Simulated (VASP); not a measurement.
# GaSb (F-43m) in VASP: a series of runs

Runs on GaSb. Level: r2SCAN. Tasks: single point.

Everything below comes from runs of VASP 6.6.1. Logs are shortened: lines on timing, memory, paths and dates and some standing lists are left out, and cuts for length are marked.

## Step 1: The cell of the first run

The structure is cubic, space group F-43m (No. 216). The conventional cell has a = 5.996 Å, b = 5.996 Å, c = 5.996 Å, α = 90.00°, β = 90.00°, γ = 90.00°. Around Ga (site symmetry -43m) lie 4 Sb at 2.60 Å. Around Sb (site symmetry -43m) lie 4 Ga at 2.60 Å.

## Step 2: Single point, r2SCAN (hydrostatic strain -2%)

Input file POSCAR:

```
GaSb
1.0
    0.0000000000      2.9978200000      2.9978200000
    2.9978200000      0.0000000000      2.9978200000
    2.9978200000      2.9978200000      0.0000000000
Ga Sb
1 1
Direct
    0.0000000000      0.0000000000      0.0000000000
    0.7500000000      0.7500000000      0.7500000000
```

Input file INCAR.step1:

```
ALGO     = Normal         # electronic algorithm
EDIFF    = 1E-4           # SCF threshold, eV
ENCUT    = 520            # plane-wave cutoff, eV
GGA      = PE             # functional
ISMEAR   = 0              # smearing method
LASPH    = T              # aspherical terms in the spheres
LCHARG   = F              # write CHGCAR
LREAL    = F              # projectors in reciprocal space
LUSENCCL = F            
LWAVE    = T              # write WAVECAR
NBANDS   = 16             # bands
NELM     = 80             # most SCF steps
PREC     = Accurate       # precision mode
SIGMA    = 0.01           # smearing width, eV
```

Input file INCAR.step2:

```
ALGO     = Normal         # electronic algorithm
EDIFF    = 1E-6           # SCF threshold, eV
ENCUT    = 520            # plane-wave cutoff, eV
ISIF     = 2              # what is computed and relaxed
ISMEAR   = 0              # smearing method
ISTART   = 1            
LASPH    = T              # aspherical terms in the spheres
LCHARG   = F              # write CHGCAR
LMIXTAU  = T            
LREAL    = F              # projectors in reciprocal space
LUSENCCL = F            
LWAVE    = F              # write WAVECAR
METAGGA  = R2SCAN         # meta-GGA
NBANDS   = 16             # bands
NELM     = 80             # most SCF steps
PREC     = Accurate       # precision mode
SIGMA    = 0.01           # smearing width, eV
```

Input file KPOINTS:

```
k-points
0
Gamma
  6 6 6
```

Potentials or basis: VASP PAW PBE potentials, release 64 (Ga_d, Sb).

The run is started by

```bash
cat potpaw_PBE.64/Ga_d/POTCAR potpaw_PBE.64/Sb/POTCAR > POTCAR
cp INCAR.step1 INCAR
mpirun -np 1 vasp_std > vasp.out
cp INCAR.step2 INCAR
mpirun -np 1 vasp_std > vasp.out
```

OUTCAR:

```text
EDIFF = 1E-6
   ENCUT = 520
   ISIF = 2
   ISMEAR = 0
   ISTART = 1
   LASPH = T
   LREAL = F
   METAGGA = R2SCAN
   NELM = 80
   PREC = Accurate

 ion  position               nearest neighbor table
   1  0.000  0.000  0.000-   2 2.60   2 2.60   2 2.60   2 2.60
   2  0.750  0.750  0.750-   1 2.60   1 2.60   1 2.60   1 2.60

  LATTYP: Found a face centered cubic cell.
 ALAT       =     5.9956400000

  Lattice vectors:

 A1 = (   0.0000000000,   2.9978200000,   2.9978200000)
 A2 = (   2.9978200000,   0.0000000000,   2.9978200000)
 A3 = (   2.9978200000,   2.9978200000,   0.0000000000)

Analysis of symmetry for initial positions (statically):
=====================================================================
 Subroutine PRICEL returns:
 Original cell was already a primitive cell.

 Routine SETGRP: Setting up the symmetry group for a
 face centered cubic supercell.

 Subroutine GETGRP returns: Found 24 space group operations
 (whereof 24 operations were pure point group operations)
 out of a pool of 48 trial point group operations.

The static configuration has the point symmetry T_d .

Analysis of symmetry for dynamics (positions and initial velocities):
=====================================================================
 Subroutine PRICEL returns:
 Original cell was already a primitive cell.

 Routine SETGRP: Setting up the symmetry group for a
 face centered cubic supercell.

 Subroutine GETGRP returns: Found 24 space group operations
 (whereof 24 operations were pure point group operations)
 out of a pool of 48 trial point group operations.

The dynamic configuration has the point symmetry T_d .

 Subroutine INISYM returns: Found 24 space group operations
 (whereof 24 operations are pure point group operations),
 and found     1 'primitive' translations

----------------------------------------------------------------------------------------

                                     Primitive cell

  volume of cell :      53.8824

  direct lattice vectors                    reciprocal lattice vectors
     0.000000000  2.997820000  2.997820000    -0.166787866  0.166787866  0.166787866
     2.997820000  0.000000000  2.997820000     0.166787866 -0.166787866  0.166787866
     2.997820000  2.997820000  0.000000000     0.166787866  0.166787866 -0.166787866

  length of vectors
     4.239557702  4.239557702  4.239557702     0.288885058  0.288885058  0.288885058

  position of ions in fractional coordinates (direct lattice)
     0.000000000  0.000000000  0.000000000
     0.750000000  0.750000000  0.750000000

  ion indices of the primitive-cell ions
   primitive index   ion index
                 1           1
                 2           2

----------------------------------------------------------------------------------------

 KPOINTS: k-points

Automatic generation of k-mesh.
 Grid dimensions read from file:
 generate k-points for:    6    6    6

 Generating k-lattice:

  Cartesian coordinates                     Fractional coordinates (reciprocal lattice)
    -0.027797978  0.027797978  0.027797978     0.166666667  0.000000000  0.000000000
     0.027797978 -0.027797978  0.027797978     0.000000000  0.166666667  0.000000000
     0.027797978  0.027797978 -0.027797978     0.000000000  0.000000000  0.166666667

  Length of vectors
     0.048147510  0.048147510  0.048147510

  Shift w.r.t. Gamma in fractional coordinates (k-lattice)
     0.000000000  0.000000000  0.000000000

 Subroutine IBZKPT returns following result:
 ===========================================

 Found     16 irreducible k-points:

 Following reciprocal coordinates:
            Coordinates               Weight
  0.000000  0.000000  0.000000      1.000000
  0.166667  0.000000  0.000000      8.000000
  0.333333  0.000000  0.000000      8.000000
  0.500000  0.000000  0.000000      4.000000
  0.166667  0.166667  0.000000      6.000000
  0.333333  0.166667  0.000000     24.000000
[... 8 lines left out ...]
 -0.333333  0.333333  0.166667     24.000000
 -0.333333  0.500000  0.166667     12.000000
   k-points           NKPTS =     16   k-points in BZ     NKDIM =     16   number of bands    NBANDS=     16
   number of dos      NEDOS =    301   number of ions     NIONS =      2
   total plane-waves  NPLWV =  32768
   dimension x,y,z NGX =    32 NGY =   32 NGZ =   32
   dimension x,y,z NGXF=    64 NGYF=   64 NGZF=   64
   ions per type =               1   1
   NGX,Y,Z   is equivalent  to a cutoff of  12.55, 12.55, 12.55 a.u.
   NGXF,Y,Z  is equivalent  to a cutoff of  25.10, 25.10, 25.10 a.u.
 SYSTEM =  unknown system
   PREC   = accura    normal or accurate (medium, high low for compatibility)
   ISTART =      1    job   : 0-new  1-cont  2-samecut
   ICHARG =      0    charge: 1-file 2-atom 10-const
   ISPIN  =      1    spin polarized calculation?
   LNONCOLLINEAR =      F non collinear calculations
   LSORBIT =      F    spin-orbit coupling
   LASPH  =      T    aspherical Exc in radial PAW
   ENCUT  =  520.0 eV  38.22 Ry    6.18 a.u.   7.88  7.88  7.88*2*pi/ulx,y,z
   NELM   =     80;   NELMIN=  2; NELMDL=  0     # of ELM steps
   EDIFF  = 0.1E-05   stopping-criterion for ELM
   LREAL  =      F    real-space projection
   EDIFFG = 0.1E-04   stopping-criterion for IOM
   NSW    =      0    number of steps for IOM
   IBRION =     -1    ionic relax: 0-MD 1-quasi-New 2-CG
   NFREE  =      0    steps in history (QN), initial steepest desc. (CG)
   ISIF   =      2    stress and relaxation
   ISYM   =      2    0-nonsym 1-usesym 2-fastsym
   POTIM  = 0.5000    time-step for ionic-motion
   TEBEG  =    0.0;   TEEND  =   0.0 temperature during run
   PSTRESS=    0.0 pullay stress
   NELECT =      18.0000    total number of electrons
   NUPDOWN=      -1.0000    fix difference up-down
   EMIN   =  10.00;   EMAX   =-10.00  energy-range for DOS
   EFERMI =   0.00;   METHOD = LEGACY
   ISMEAR =     0;   SIGMA  =   0.01  broadening in eV -4-tet -1-fermi 0-gaus
   EFERMI_NEDOS =   21; number of points for ismear=-14 and -15
   IALGO  =     38    algorithm
   IMIX   =      4    mixing-type and parameters
     AMIX     =   0.40;   BMIX     =  1.00
     AMIX_MAG =   1.60;   BMIX_MAG =  1.00
  volume/ion in A,a.u.               =      26.94       181.81
  Fermi-wavevector in a.u.,A,eV,Ry     =   1.135926  2.146589 17.555983  1.290328
  Thomas-Fermi vector in A             =   2.272631
   LORBIT       =      0    0 simple, 1 ext, 2 COOP (PROOUT), +10 PAW based schemes
   METAGGA = R2SCAN    functional components
   LHFCALC =     F    Hartree Fock is set to
   AEXX    =    0.0000 exact exchange contribution
   IVDW    =     0    specifies the selected vdW correction
   LEPSILON=     F    determine dielectric tensor
   LRPA    =     F    only Hartree local field effects (RPA)
 non-spin polarized calculation
 Gauss-broadening in eV      SIGMA  =   0.01
  energy-cutoff  :      520.00
  volume of cell :       53.88
 maximum number of plane-waves:      1464
   NGX = 15   NGY = 15   NGZ = 15

 number of electron      18.0000008 magnetization

 Free energy of the ion-electron system (eV)
  ---------------------------------------------------
  ext. energy  EPLUGINS =         0.00000000
  ---------------------------------------------------
  free energy    TOTEN  =       -37.53035153 eV

  energy without entropy =      -37.53035153  energy(sigma->0) =      -37.53035153

 E-fermi :   5.3842     XC(G=0): -10.0027

 val. band max:        5.3410199066   @ k =   0.0000   0.0000   0.0000
 cond. band min:       6.1682866998   @ k =   0.5000   0.0000   0.0000
 fundamental gap:      0.8272667932
 Fermi energy:         5.3842005877

 k-point     1 :       0.0000    0.0000    0.0000
  band No.  band energies     occupation
      1     -10.2955      2.00000
      2     -10.2955      2.00000
      3     -10.2955      2.00000
      4     -10.2282      2.00000
      5     -10.2282      2.00000
      6      -7.0481      2.00000
[... 8 lines left out ...]
     15      14.4627      0.00000
     16      14.4627      0.00000

 k-point     2 :       0.1667    0.0000    0.0000
  band No.  band energies     occupation
      1     -10.3056      2.00000
      2     -10.2914      2.00000
      3     -10.2914      2.00000
      4     -10.2286      2.00000
      5     -10.2286      2.00000
      6      -6.7274      2.00000
[... 8 lines left out ...]
     15      13.4146      0.00000
     16      13.4146      0.00000

 k-point     3 :       0.3333    0.0000    0.0000
  band No.  band energies     occupation
      1     -10.3248      2.00000
      2     -10.2841      2.00000
      3     -10.2841      2.00000
      4     -10.2286      2.00000
      5     -10.2286      2.00000
      6      -5.8630      2.00000
[... 8 lines left out ...]
     15      14.0103      0.00000
     16      14.0103      0.00000

 k-point     4 :       0.5000    0.0000    0.0000
  band No.  band energies     occupation
      1     -10.3340      2.00000
      2     -10.2810      2.00000
      3     -10.2810      2.00000
      4     -10.2279      2.00000
      5     -10.2279      2.00000
      6      -5.1597      2.00000
[... 8 lines left out ...]
     15      16.0549      0.00000
     16      16.0549      0.00000
[... 172 lines left out ...]
 k-point    14 :       0.5000    0.3333    0.1667
  band No.  band energies     occupation
      1     -10.3398      2.00000
      2     -10.2756      2.00000
      3     -10.2721      2.00000
      4     -10.2357      2.00000
      5     -10.2264      2.00000
      6      -5.1181      2.00000
[... 8 lines left out ...]
     15      15.1651      0.00000
     16      17.3126      0.00000

 k-point    15 :      -0.3333    0.3333    0.1667
  band No.  band energies     occupation
      1     -10.3441      2.00000
      2     -10.2745      2.00000
      3     -10.2687      2.00000
      4     -10.2346      2.00000
      5     -10.2281      2.00000
      6      -4.4767      2.00000
[... 8 lines left out ...]
     15      16.7012      0.00000
     16      16.9161      0.00000

 k-point    16 :      -0.3333    0.5000    0.1667
  band No.  band energies     occupation
      1     -10.3499      2.00000
      2     -10.2696      2.00000
      3     -10.2642      2.00000
      4     -10.2392      2.00000
      5     -10.2261      2.00000
      6      -4.1289      2.00000
[... 8 lines left out ...]
     15      16.3484      0.00000
     16      17.6629      0.00000

------------------------ aborting loop because EDIFF is reached ----------------------------------------

  FORCE on cell =-STRESS in cart. coord.  units (eV):
  Direction    XX          YY          ZZ          XY          YZ          ZX
  --------------------------------------------------------------------------------------
  -------------------------------------------------------------------------------------
  Total        1.4684085      1.4684085      1.4684085      0.0000000      0.0000000      0.0000000
  in kB       43.6627229     43.6627229     43.6627229      0.0000000      0.0000000      0.0000000
  external PRESSURE =      43.6627229 kB  Pullay stress =       0.0000000 kB

 VOLUME and BASIS-vectors are now :
 -----------------------------------------------------------------------------
  energy-cutoff  :      520.00
  volume of cell :       53.88
      direct lattice vectors                 reciprocal lattice vectors
     0.000000000  2.997820000  2.997820000    -0.166787866  0.166787866  0.166787866
     2.997820000  0.000000000  2.997820000     0.166787866 -0.166787866  0.166787866
     2.997820000  2.997820000  0.000000000     0.166787866  0.166787866 -0.166787866

 POSITION                                       TOTAL-FORCE (eV/Angst)
 -----------------------------------------------------------------------------------
      0.00000      0.00000      0.00000        -0.000000     -0.000000     -0.000000
      4.49673      4.49673      4.49673         0.000000      0.000000      0.000000
 -----------------------------------------------------------------------------------
    total drift:                                0.000001      0.000001      0.000002

  FREE ENERGIE OF THE ION-ELECTRON SYSTEM (eV)
  ---------------------------------------------------
  free  energy   TOTEN  =       -37.5303515282 eV

  energy  without entropy=      -37.5303515282  energy(sigma->0) =      -37.53035153
```

It took 34 s on 1 × NVIDIA H100 80GB with 1 thread of Intel Xeon Platinum 8481C at 2.70GHz (Sapphire Rapids), shared host; peak memory 1.2 GiB.

Results:

```
Free energy            : -37.5304 eV
Pressure               : 4.4 GPa
Band gap on the k mesh : 0.83 eV, indirect (least direct gap 0.92 eV)
```

Caveat: the PAW data sets were made with another functional, which shifts forces and pressure a little; spin-orbit coupling is left out, which moves the levels of the heavy elements. A k mesh can miss the band edges.

(Continued in part 2 of 2.)
